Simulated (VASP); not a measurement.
# CuF2: how cutoff and mesh change the moments

How far do the magnetic moments of CuF2 depend on cutoff and mesh? The starting structure is a measured crystal structure from the Crystallography Open Database. The reference starts from antiferromagnetic moments, in one pattern that fits into this cell.

Method: Kohn-Sham DFT with plane waves and PAW; PBEsol, in VASP 6.6.1.

## 1. The starting structure

Symmetry: P2_1/c, No. 14, monoclinic system. Conventional cell: a = 3.320 Å, b = 4.540 Å, c = 5.343 Å, α = 90.00°, β = 121.44°, γ = 90.00°. Nearest to Cu lie 6 F at 1.91 to 2.31 Å. F has 3 Cu at 1.91 to 2.31 Å nearest. Farther neighbours and most contacts between anions are not listed.

Coordinates:

```
Cu F
1.0
     3.32000    0.00000    0.00000
     0.00000    4.54000    0.00000
    -2.78687    0.00000    4.55893
Cu F
2 4
Direct
  0.00000 0.50000 0.50000
  0.00000 0.00000 0.00000
  0.25600 0.20000 0.80000
  0.74400 0.70000 0.70000
  0.74400 0.80000 0.20000
  0.25600 0.30000 0.30000
```

## 2. Reference run

Contents of INCAR:

```
SYSTEM = CuF2
PREC = Accurate
ENCUT = 480
EDIFF = 1E-07
NELM = 200
ISMEAR = 0
SIGMA = 0.03
LREAL = .FALSE.
ALGO = Normal
GGA = PS
NBANDS = 34
ISPIN = 2
MAGMOM = 0.72 -0.72 0 0 0 0
LASPH = .TRUE.
LMAXMIX = 4
LORBIT = 11
LWAVE = .FALSE.
LCHARG = .FALSE.
KPAR = 8
```

Contents of POSCAR:

```
CuF2
1.0
    3.3200000000      0.0000000000      0.0000000000
    0.0000000000      4.5400000000      0.0000000000
   -2.7868682953      0.0000000000      4.5589330534
Cu F
2 4
Direct
    0.0000000000      0.5000000000      0.5000000000
    0.0000000000      0.0000000000      0.0000000000
    0.2560000000      0.2000000000      0.8000000000
    0.7440000000      0.7000000000      0.7000000000
    0.7440000000      0.8000000000      0.2000000000
    0.2560000000      0.3000000000      0.3000000000
```

Contents of KPOINTS:

```
Automatic mesh
0
Gamma
8 6 6
0 0 0
```

Potentials, in the order of the species: Cu and F (PBE family, release 64).

Run with:

```bash
$ mpirun -np 8 vasp_std
```

The log of the run:

```text
[banner, memory and clock lines left out]
running    8 mpi-ranks, on    1 nodes
 distrk:  each k-point on    1 cores,    8 groups
 distr:  one band on    1 cores,    1 groups

 POSCAR found type information on POSCAR CuF
 POSCAR found :  2 types and       6 ions
|                                                                             |
|           W    W    AA    RRRRR   N    N  II  N    N   GGGG   !!!           |
|           W    W   A  A   R    R  NN   N  II  NN   N  G    G  !!!           |
|           W    W  A    A  R    R  N N  N  II  N N  N  G       !!!           |
|           W WW W  AAAAAA  RRRRR   N  N N  II  N  N N  G  GGG   !            |
|           WW  WW  A    A  R   R   N   NN  II  N   NN  G    G                |
|           W    W  A    A  R    R  N    N  II  N    N   GGGG   !!!           |
|                                                                             |
|     For optimal performance we recommend to set                             |
|       NCORE = 2 up to number-of-cores-per-socket                            |
|     NCORE specifies how many cores store one orbital (NPAR=cpu/NCORE).      |
|     This setting can greatly improve the performance of VASP for DFT.       |
|     The default, NCORE=1 might be grossly inefficient on modern             |
|     multi-core architectures or massively parallel machines. Do your        |
|     Unfortunately you need to use the default for GW and RPA                |
|     calculations (for HF NCORE is supported but not extensively tested      |
|     yet).                                                                   |
|                                                                             |

|                                                                             |
|               ----> ADVICE to this user running VASP <----                  |
|                                                                             |
|     You enforced a specific xc type in the INCAR file but a different       |
|     [... a line on the potential file left out ...]
|     I HOPE YOU KNOW WHAT YOU ARE DOING!                                     |
|                                                                             |

 LDA part: xc-table for (Slater+PW92), standard interpolation
 POSCAR, INCAR and KPOINTS ok, starting setup
 FFT: planning ... GRIDC
 FFT: planning ... GRID_SOFT
 FFT: planning ... GRID
 WAVECAR not read
 entering main loop
       N       E                     dE             d eps       ncg     rms          rms(c)
DAV:   1     0.603373976200E+03    0.60337E+03   -0.23523E+04 14648   0.196E+03
DAV:   2     0.542633130641E+02   -0.54911E+03   -0.50386E+03 15002   0.475E+02
DAV:   3    -0.272414017543E+02   -0.81505E+02   -0.78287E+02 16282   0.202E+02
DAV:   4    -0.306821803456E+02   -0.34408E+01   -0.34139E+01 19348   0.452E+01
DAV:   5    -0.307396603467E+02   -0.57480E-01   -0.57396E-01 17684   0.548E+00    0.154E+01
DAV:   6    -0.258463500060E+02    0.48933E+01   -0.32175E+01 19170   0.100E+02    0.766E+00
DAV:   7    -0.253388418416E+02    0.50751E+00   -0.45476E+00 19646   0.740E+01    0.310E+00
DAV:   8    -0.253369671926E+02    0.18746E-02   -0.75638E-01 21240   0.771E+00    0.157E+00
DAV:   9    -0.252914844513E+02    0.45483E-01   -0.62847E-02 22882   0.809E+00    0.817E-01
DAV:  10    -0.252960175428E+02   -0.45331E-02   -0.20735E-02 21632   0.198E+00    0.340E-01
DAV:  11    -0.252955390514E+02    0.47849E-03   -0.15208E-03 21534   0.164E+00    0.851E-02
DAV:  12    -0.252956312671E+02   -0.92216E-04   -0.76942E-04 21584   0.280E-01    0.503E-02
DAV:  13    -0.252956515766E+02   -0.20309E-04   -0.16840E-04 20820   0.204E-01    0.268E-02
DAV:  14    -0.252956542480E+02   -0.26714E-05   -0.49232E-05 22040   0.872E-02    0.191E-02
DAV:  15    -0.252956611967E+02   -0.69487E-05   -0.17019E-05 21522   0.632E-02    0.106E-02
DAV:  16    -0.252956606867E+02    0.50998E-06   -0.32980E-06 22298   0.330E-02    0.511E-03
DAV:  17    -0.252956606889E+02   -0.21209E-08   -0.56192E-07 13976   0.159E-02
   1 F= -.25295661E+02 E0= -.25295658E+02  d E =-.546061E-05  mag=     0.0000
```

Elapsed: 91 s, on 8 MPI ranks of Intel Xeon Platinum 8375C at 2.90GHz (Ice Lake), shared host; peak memory 3.3 GiB.

The logs omit lines about the potential files and the build; timing stands in the text.

From OUTCAR (step 2):

```text
ion  position               nearest neighbor table
   1  0.000  0.500  0.500-   4 1.91   6 1.91   5 1.93   3 1.93   4 2.31   6 2.31
   2  0.000  0.000  0.000-   3 1.91   5 1.91   4 1.93   6 1.93   5 2.31   3 2.31
   3  0.256  0.200  0.800-   2 1.91   1 1.93   2 2.31
   4  0.744  0.700  0.700-   1 1.91   2 1.93   1 2.31
   5  0.744  0.800  0.200-   2 1.91   1 1.93   2 2.31
   6  0.256  0.300  0.300-   1 1.91   2 1.93   1 2.31

  LATTYP: Found a simple monoclinic cell.
 ALAT       =     3.3200000000
 B/A-ratio  =     1.3674698795
 C/A-ratio  =     1.3825301205
 COS(beta)  =    -0.1161506982

 Subroutine GETGRP returns: Found  4 space group operations
 (whereof  2 operations were pure point group operations)

The static configuration has the point symmetry S_2 .
 The point group associated with its full space group is C_2h.

 Found    104 irreducible k-points:

   k-points           NKPTS =    104   k-points in BZ     NKDIM =    104   number of bands    NBANDS=     34

   dimension x,y,z NGX =    24 NGY =   32 NGZ =   40
   dimension x,y,z NGXF=    48 NGYF=   64 NGZF=   80

   ENCUT  =  480.0 eV  35.28 Ry    5.94 a.u.   5.93  8.11  9.55*2*pi/ulx,y,z

   NELECT =      50.0000    total number of electrons

 k-points in reciprocal lattice and weights: Automatic mesh
   0.00000000  0.00000000  0.00000000       0.003
   0.12500000  0.00000000  0.00000000       0.007
   0.25000000  0.00000000  0.00000000       0.007
   0.37500000  0.00000000 -0.00000000       0.007
   0.50000000  0.00000000  0.00000000       0.003
   0.00000000  0.16666667  0.00000000       0.007
   0.12500000  0.16666667  0.00000000       0.014
   0.25000000  0.16666667  0.00000000       0.014
   0.37500000  0.16666667 -0.00000000       0.014
[...]
0.37500000  0.50000000  0.50000000       0.007
   0.50000000  0.50000000  0.50000000       0.003

 average (electrostatic) potential at core
       1 -68.9563       2 -68.9563       3 -77.3714       4 -77.3714       5 -77.3714
       6 -77.3714

 E-fermi :   1.5483

 spin component 1
 k-point     1 :       0.0000    0.0000    0.0000
  band No.  band energies     occupation
    ...
     21       0.0127      1.00000
     22       0.3327      1.00000
     23       0.5926      1.00000
     24       1.1621      1.00000
     25       1.4955      0.99360
     26       2.3472      0.00000
     27       4.7364      0.00000
     28      10.0927      0.00000
     29      10.2184      0.00000
     30      11.0981      0.00000
    ...

 k-point     2 :       0.1250    0.0000    0.0000
  band No.  band energies     occupation
    ...
     21       0.1175      1.00000
     22       0.4657      1.00000
     23       0.5510      1.00000
     24       1.0193      1.00000
     25       1.3429      1.00000
     26       2.3301      0.00000
     27       5.2569      0.00000
     28      10.3239      0.00000
     29      10.5095      0.00000
     30      11.4045      0.00000
    ...

 k-point     3 :       0.2500    0.0000    0.0000
  band No.  band energies     occupation
    ...
     21       0.2650      1.00000
     22       0.4536      1.00000
     23       0.6536      1.00000
     24       0.7443      1.00000
     25       1.0491      1.00000
     26       2.3164      0.00000
     27       6.5695      0.00000
     28      10.4751      0.00000
     29      11.3461      0.00000
     30      12.0423      0.00000
    ...

 k-point     4 :       0.3750    0.0000   -0.0000
  band No.  band energies     occupation
    ...
     21       0.2478      1.00000
     22       0.3627      1.00000
     23       0.4512      1.00000
     24       0.5705      1.00000
     25       1.2315      1.00000
     26       2.3371      0.00000
     27       8.1988      0.00000
     28      10.6048      0.00000
     29      11.2633      0.00000
     30      11.6834      0.00000
    ...

 k-point     5 :       0.5000    0.0000    0.0000
  band No.  band energies     occupation
    ...
     21       0.1634      1.00000
     22       0.3248      1.00000
     23       0.4122      1.00000
     24       0.5299      1.00000
     25       1.3737      1.00000
     26       2.3567      0.00000
     27       9.4595      0.00000
     28      10.3717      0.00000
     29      10.7692      0.00000
     30      11.1295      0.00000
    ...

 k-point     6 :       0.0000    0.1667    0.0000
  band No.  band energies     occupation
    ...
     21       0.0272      1.00000
     22       0.3508      1.00000
     23       0.5552      1.00000
     24       1.1229      1.00000
     25       1.4549      0.99999
     26       2.2864      0.00000
     27       5.1199      0.00000
     28       9.6125      0.00000
     29      10.3729      0.00000
     30      11.2226      0.00000
    ...

  Total       -0.3044028     -0.6899805     -0.7684343      0.0000000      0.0000000      0.0975952
  in kB       -7.0974454    -16.0875621    -17.9167880      0.0000000      0.0000000      2.2755264
  external PRESSURE =     -13.7005985 kB  Pullay stress =       0.0000000 kB

  energy-cutoff  :      480.00
  volume of cell :       68.72
      direct lattice vectors                 reciprocal lattice vectors
     3.320000000  0.000000000  0.000000000     0.301204819  0.000000000  0.184126012
     0.000000000  4.540000000  0.000000000     0.000000000  0.220264317  0.000000000
    -2.786868295  0.000000000  4.558933053     0.000000000  0.000000000  0.219349569

 POSITION                                       TOTAL-FORCE (eV/Angst)
 -----------------------------------------------------------------------------------
     -1.39343      2.27000      2.27947         0.000000      0.000000      0.000000
      0.00000      0.00000      0.00000        -0.000000      0.000000      0.000000
     -1.37957      0.90800      3.64715        -0.003529      0.158138     -0.160142
      0.51927      3.17800      3.19125         0.003529      0.158138      0.160142
      1.91271      3.63200      0.91179         0.003529     -0.158138      0.160142
      0.01386      1.36200      1.36768        -0.003529     -0.158138     -0.160142
 -----------------------------------------------------------------------------------
    total drift:                                0.000000      0.000000     -0.000000

  FREE ENERGIE OF THE ION-ELECTRON SYSTEM (eV)
  ---------------------------------------------------
  free  energy   TOTEN  =       -25.2956606889 eV

  energy  without entropy=      -25.2956552282  energy(sigma->0) =      -25.29565796

 total charge
# of ion       s       p       d       tot
------------------------------------------
    1        0.301   0.335   9.083   9.719
    2        0.301   0.335   9.083   9.719
    3        1.741   4.327   0.000   6.069
    4        1.741   4.327   0.000   6.069
    5        1.741   4.327   0.000   6.069
    6        1.741   4.327   0.000   6.069
--------------------------------------------------
tot          7.567  17.980  18.166  43.714

 magnetization (x)
# of ion       s       p       d       tot
------------------------------------------
    1       -0.004  -0.004   0.591   0.583
    2        0.004   0.004  -0.591  -0.583
    3        0.000   0.000   0.000   0.000
    4       -0.000  -0.000   0.000  -0.000
    5        0.000   0.000   0.000   0.000
    6       -0.000  -0.000   0.000  -0.000
--------------------------------------------------
tot          0.000   0.000   0.000   0.000

[... 1 further part left out ...]
```

The PAW data sets were made with PBE, which is usual practice but a small mismatch for other functionals.

Reference: the moments inside the Cu spheres have a mean size of 0.58 μB, and the cell carries 0.00 μB, with a gap of 0.11 eV on the mesh.

## 3. Run with a 4×3×3 mesh

Against step 2 the input has a 4×3×3 mesh (also changed: KPAR and NCORE).

INCAR, as its differences from that of step 2:

```diff
@@ -18,2 +18,3 @@
 LCHARG = .FALSE.
-KPAR = 8
+KPAR = 4
+NCORE = 2
```

POSCAR is that of step 2.

Contents of KPOINTS:

```
Automatic mesh
0
Gamma
4 3 3
0 0 0
```

Run with:

```bash
$ mpirun -np 8 vasp_std
```

The log of the run:

```text
[banner, memory and clock lines left out]
running    8 mpi-ranks, on    1 nodes
[...]
[... a notice as in an earlier step ...]

 LDA part: xc-table for (Slater+PW92), standard interpolation
 POSCAR, INCAR and KPOINTS ok, starting setup
[...]
entering main loop
       N       E                     dE             d eps       ncg     rms          rms(c)
DAV:   2     0.557456146197E+02   -0.54426E+03   -0.50154E+03  1992   0.473E+02
DAV:   3    -0.271980689436E+02   -0.82944E+02   -0.79528E+02  2228   0.205E+02
DAV:   4    -0.306906052545E+02   -0.34925E+01   -0.34651E+01  2608   0.456E+01
DAV:   5    -0.307430181976E+02   -0.52413E-01   -0.52345E-01  2346   0.537E+00    0.154E+01
[...]
DAV:  15    -0.252975576715E+02   -0.63884E-05   -0.14141E-05  2932   0.599E-02    0.105E-02
DAV:  16    -0.252975571408E+02    0.53068E-06   -0.32105E-06  3054   0.315E-02    0.515E-03
DAV:  17    -0.252975571530E+02   -0.12205E-07   -0.52814E-07  1872   0.151E-02
   1 F= -.25297557E+02 E0= -.25297557E+02  d E =-.160400E-08  mag=     0.0000
```

Elapsed: 12 s, on 8 MPI ranks; peak memory 1.4 GiB.

OUTCAR, selected parts (step 3):

```text
  Total       -0.3191852     -0.6866622     -0.7634957      0.0000000      0.0000000      0.0938742
  in kB       -7.4421122    -16.0101929    -17.8016406      0.0000000      0.0000000      2.1887668
  external PRESSURE =     -13.7513152 kB  Pullay stress =       0.0000000 kB

 POSITION                                       TOTAL-FORCE (eV/Angst)
 -----------------------------------------------------------------------------------
     -1.39343      2.27000      2.27947        -0.000000      0.000000      0.000000
      0.00000      0.00000      0.00000         0.000000      0.000000      0.000000
     -1.37957      0.90800      3.64715        -0.005616      0.157178     -0.159296
      0.51927      3.17800      3.19125         0.005616      0.157178      0.159296
      1.91271      3.63200      0.91179         0.005616     -0.157178      0.159296
      0.01386      1.36200      1.36768        -0.005616     -0.157178     -0.159296
 -----------------------------------------------------------------------------------
    total drift:                                0.000000      0.000000     -0.000000

  FREE ENERGIE OF THE ION-ELECTRON SYSTEM (eV)
  ---------------------------------------------------
  free  energy   TOTEN  =       -25.2975571530 eV

  energy  without entropy=      -25.2975571514  energy(sigma->0) =      -25.29755715

 magnetization (x)
# of ion       s       p       d       tot
------------------------------------------
    1       -0.004  -0.004   0.589   0.581
    2        0.004   0.004  -0.589  -0.581
    3        0.000  -0.000   0.000   0.000
    4       -0.000   0.000   0.000  -0.000
    5        0.000  -0.000   0.000   0.000
    6       -0.000   0.000   0.000  -0.000
--------------------------------------------------
tot          0.000   0.000   0.000   0.000

[... 1 part as in an earlier step ...]

[... 2 further parts left out ...]
[key lines of the parts left out:]
E-fermi :   1.6057
```

A 4×3×3 mesh: the moments inside the Cu spheres have a mean size of 0.58 μB, and the cell carries 0.00 μB, with a gap of 0.22 eV on the mesh.

## 4. Run with a 10×6×6 mesh

Against step 2 the input has a 10×6×6 mesh.

INCAR, as its differences from that of step 3:

```diff
@@ -18,3 +18,2 @@
 LCHARG = .FALSE.
-KPAR = 4
-NCORE = 2
+KPAR = 8
```

POSCAR is that of step 3.

Contents of KPOINTS:

```
Automatic mesh
0
Gamma
10 6 6
0 0 0
```

Run with:

```bash
$ mpirun -np 8 vasp_std
```

The log of the run:

```text
[banner, memory and clock lines left out]
running    8 mpi-ranks, on    1 nodes
[...]
[... a notice as in an earlier step ...]

 [... a notice as in an earlier step ...]

 LDA part: xc-table for (Slater+PW92), standard interpolation
 POSCAR, INCAR and KPOINTS ok, starting setup
[...]
entering main loop
       N       E                     dE             d eps       ncg     rms          rms(c)
DAV:   1     0.595275383967E+03    0.59528E+03   -0.23611E+04 18122   0.196E+03
DAV:   2     0.531324538031E+02   -0.54214E+03   -0.49842E+03 18294   0.473E+02
DAV:   3    -0.273480427846E+02   -0.80480E+02   -0.77169E+02 20326   0.200E+02
DAV:   4    -0.306867292091E+02   -0.33387E+01   -0.33142E+01 23966   0.445E+01
[...]
DAV:  15    -0.252957601344E+02   -0.69528E-05   -0.16961E-05 26478   0.631E-02    0.107E-02
DAV:  16    -0.252957596204E+02    0.51401E-06   -0.33105E-06 27502   0.330E-02    0.513E-03
DAV:  17    -0.252957596211E+02   -0.63756E-09   -0.55504E-07 17036   0.158E-02
   1 F= -.25295760E+02 E0= -.25295757E+02  d E =-.437062E-05  mag=    -0.0000
```

The job ended after 1.8 min (8 MPI ranks; peak memory 3.8 GiB).

[end of part 1 of 2]

[Lines on the potential files, build, host, timing and source positions are cut from VASP's logs without a mark.]

[Logs are printed without paths, hosts, clocks, repeated set-up lines and the standing remarks that a program may print on its own settings, such as how far it seeks lower states.]

[Hosts, paths, dates, database ids (printed as entryN), source tags and the programs' standing remarks are cut or masked in the printed files.]
